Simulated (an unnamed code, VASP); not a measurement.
# TaC (Tantalcarbide): VASP beside the unnamed code, part 2 of 2

One calculation is typed for both programs; each brings its own data sets and cutoff. How far apart do they land?  The cell comes out of the VASP series on this material, whose earlier steps may have relaxed, scaled or displaced it; both programs get it as it stands.

VASP 6.6.1 and the unnamed code.

So far. Step 4 (Comparison): The walks stopped with -0.01 GPa left in the unnamed code and 0.02 GPa in VASP; each walk ends within a tolerance, so the volume difference is uncertain by about these residues over the bulk modulus, most in soft cells.

## Step 5: VASP: relaxation of cell and atoms, PBEsol, spin-orbit coupling

Level of this step: PBEsol, spin-orbit coupling; plane waves and PAW (Ta_pv, C) (VASP).

The relaxed volume is the usual yardstick between codes: its relative difference is about their pressure difference at one cell divided by the bulk modulus. The cell compared in this pair holds 21.96 Å³, against 21.51 Å³ for the pair before.

The input, INCAR:

```
SYSTEM = TaC
PREC = Accurate
ENCUT = 520
EDIFF = 1E-06
NELM = 100
ISMEAR = 1
SIGMA = 0.15
LREAL = .FALSE.
ALGO = Normal
GGA = PS
LNONCOLLINEAR = .TRUE.
MAGMOM = 0 0 0 0 0 0
NBANDS = 26
GGA_COMPAT = .FALSE.
LASPH = .TRUE.
LSORBIT = .TRUE.
LMAXMIX = 4
LORBIT = 11
LWAVE = .FALSE.
LCHARG = .FALSE.
KPAR = 4
IBRION = 2
NSW = 50
ISIF = 3
EDIFFG = -0.006
```

The input, POSCAR:

```
TaC
1.0
    0.0000000000      2.2224931908      2.2224931908
    2.2224931908      0.0000000000      2.2224931908
    2.2224931908      2.2224931908      0.0000000000
Ta C
1 1
Direct
    0.0000000000      0.0000000000      0.0000000000
    0.5000000000      0.5000000000      0.5000000000
```

The input, KPOINTS:

```
Automatic mesh
0
Gamma
14 14 14
0 0 0
```

The projector-augmented-wave data sets are Ta_pv and C (PBE family, release 64).

The run is started by

```console
> mpirun -np 4 vasp_ncl
```

Numbers of over 12 decimals in the logs are rounded to 6 here.

Log:

```text
[banner, memory and clock lines left out]
running    4 mpi-ranks, on    1 nodes
[...]
[... a notice as in an earlier step ...]

 LDA part: xc-table for (Slater+PW92), standard interpolation
 POSCAR, INCAR and KPOINTS ok, starting setup
[...]
entering main loop
       N       E                     dE             d eps       ncg     rms          rms(c)
DAV:   1     0.113945342503E+03    0.11395E+03   -0.78074E+03  5408   0.119E+03
DAV:   2    -0.217059259355E+02   -0.13565E+03   -0.12886E+03  6450   0.357E+02
DAV:   3    -0.273761756996E+02   -0.56702E+01   -0.55766E+01  6626   0.672E+01
DAV:   4    -0.274402309183E+02   -0.64055E-01   -0.63856E-01  6220   0.726E+00
[...]
DAV:  11    -0.241745265781E+02    0.84621E-04   -0.24996E-04  6128   0.172E-01    0.148E-02
DAV:  12    -0.241745218572E+02    0.47208E-05   -0.18042E-05  6334   0.445E-02    0.880E-03
DAV:  13    -0.241745213926E+02    0.46469E-06   -0.96160E-07  4290   0.102E-02
   1 F= -.24174521E+02 E0= -.24174300E+02  d E =-.241745E+02  mag=     0.0000    -0.0000     0.0000
[...]
reached required accuracy - stopping structural energy minimisation
```

OUTCAR, selected parts (step 5):

```text
  Total       -0.0043977     -0.0043977     -0.0043977      0.0000000      0.0000000      0.0000000
  in kB       -0.3209094     -0.3209094     -0.3209094      0.0000000      0.0000000      0.0000000
  external PRESSURE =      -0.3209094 kB  Pullay stress =       0.0000000 kB

 POSITION                                       TOTAL-FORCE (eV/Angst)
 -----------------------------------------------------------------------------------
      0.00000      0.00000      0.00000         0.000000      0.000000     -0.000000
      2.22249      2.22249      2.22249        -0.000000      0.000000      0.000000
 -----------------------------------------------------------------------------------
    total drift:                                0.000000     -0.000000     -0.000000

  FREE ENERGIE OF THE ION-ELECTRON SYSTEM (eV)
  ---------------------------------------------------
  free  energy   TOTEN  =       -24.1745213926 eV

  energy  without entropy=      -24.1738576062  energy(sigma->0) =      -24.17430013

 magnetization (x)
# of ion       s       p       d       tot
------------------------------------------
    1        0.000   0.000   0.000   0.000
    2        0.000   0.000   0.000   0.000
--------------------------------------------------
tot          0.000   0.000   0.000   0.000

 magnetization (y)
# of ion       s       p       d       tot
------------------------------------------
    1        0.000   0.000  -0.000  -0.000
    2        0.000   0.000   0.000   0.000
--------------------------------------------------
tot          0.000   0.000  -0.000   0.000

 magnetization (z)
# of ion       s       p       d       tot
------------------------------------------
    1        0.000   0.000   0.000   0.000
    2       -0.000   0.000   0.000  -0.000
--------------------------------------------------
tot          0.000   0.000   0.000   0.000

[... 1 part as in an earlier step ...]

[... 3 further parts left out ...]
[key lines of the parts left out:]
E-fermi :   8.3758
```

## Step 6: unnamed code: relaxation of cell and atoms, PBEsol, spin-orbit coupling

The same cell, functional, mesh and smearing now go to the unnamed code, which takes its cutoff from its data sets.

The cell comes out of the VASP series on this material, whose earlier steps may have relaxed, scaled or displaced it; both programs get it as it stands.

The input, input.yaml:

```yaml
crystal:
  lattice:
    - [0.0, 2.2224931908, 2.2224931908]
    - [2.2224931908, 0.0, 2.2224931908]
    - [2.2224931908, 2.2224931908, 0.0]
  atoms:
    - { symbol: Ta, position: [0.0, 0.0, 0.0] }
    - { symbol: C, position: [0.5, 0.5, 0.5] }
hamiltonian:
  xc: pbesol
  pseudopotentials: { kind: paw_fr }
magnetization:
  noncollinear: true
  spin_orbit: true
kpoints:
  mp_grid: { grid: [14, 14, 14] }
scf:
  occupations: { method: methfessel_paxton, width: 0.15 }
relax:
  f_tol: 0.01
  max_steps: 60
  cell: { stress_tol: 0.05 }
output:
  forces: true
  stress: true
```

The run is started by

```console
> dft run input.yaml --threads 4 --pin off --max-ram 9216MiB --backend cpu --events-out ev --progress --plain --runs-dir out
```

Log:

```text
[...]
non-collinear run that drives no moment, with spin-orbit: no starting moment large enough to seed its density (crystal.atoms[].spin), no starting occupations that ask for one, no magnetisation constraint and no magnetic field, so the semilocal B_xc is pinned to zero
Crystal: 2 atoms, lattice volume = 21.956 Å³
[...]
-0.000000      -0.000000      -0.020481
  P = ⅓ Tr σ = -0.0205 GPa (-0.205 kbar)
--- Relaxed structure (3 steps of the walk, 3 accepted, 1 SCFs on fresh bases) ---
[...]
cell:  # Å, volume = 21.8534 Å³
    - [0, 2.219030, 2.219030]
    - [2.219030, 0, 2.219030]
    - [2.219030, 2.219030, 0]
  atoms:
    - { symbol: Ta, position: [0, 0, 0] }
    - { symbol: C, position: [0.500000, 0.500000, 0.500000] }
[key lines of the parts left out:]
SCF converged after 5 iterations
Magnetization: |M| = 0.0000 μB,  M = (+0.0000, +0.0000, +0.0000) μB
Free energy (F): -10076.636456 eV
Fermi energy:    20.193604 eV
```

It took 11 s on 4 threads of Intel Xeon Platinum 8375C at 2.90GHz (Ice Lake), shared host; peak memory 0.51 GiB.

## Step 7: Differences

What differs besides the data sets and the points named for the pairs above, as far as they apply: spin-orbit coupling enters by fully relativistic files in the unnamed code and inside the spheres in VASP; the data sets hold 17 valence electrons in the unnamed code (fully relativistic PAW (standard-fr) files) and 15 in VASP. Total energies have different zeros and are not compared.

Both answers:

| quantity | unnamed code | VASP | difference |
| --- | --- | --- | --- |
| volume (Å³) | 21.85 | 21.96 | -0.47 % |
| edge a after relaxation, in the typed setting (Å) | 3.138 | 3.143 | -0.16 % |

The walks stopped with -0.02 GPa left in the unnamed code and -0.03 GPa in VASP; each walk ends within a tolerance, so the volume difference is uncertain by about these residues over the bulk modulus, most in soft cells.

## Step 8: Summary of results

```yaml
difference_in_volume_relaxation_of_cell_and_atoms_pbesol_with_d3_bj: -0.25 %
difference_in_volume_relaxation_of_cell_and_atoms_pbesol_spin_orbit_coupling: -0.47 %
```

What this shows: The difference in volume is -0.47 % (relaxation of cell and atoms, PBEsol, spin-orbit coupling), within the 1.2 % picked in this series as the mark of a large difference, as far as the stopping tolerances let one tell. Differences of this kind measure data sets and numerical settings, not the functional's error against experiment.

[Lines on the potential files, build, host, timing and source positions are cut from VASP's logs without a mark.]

[Logs are printed without paths, hosts, clocks, repeated set-up lines and the standing remarks that a program may print on its own settings, such as how far it seeks lower states.]

[Hosts, paths, dates, database ids (printed as entryN), source tags and the programs' standing remarks are cut or masked in the printed files.]
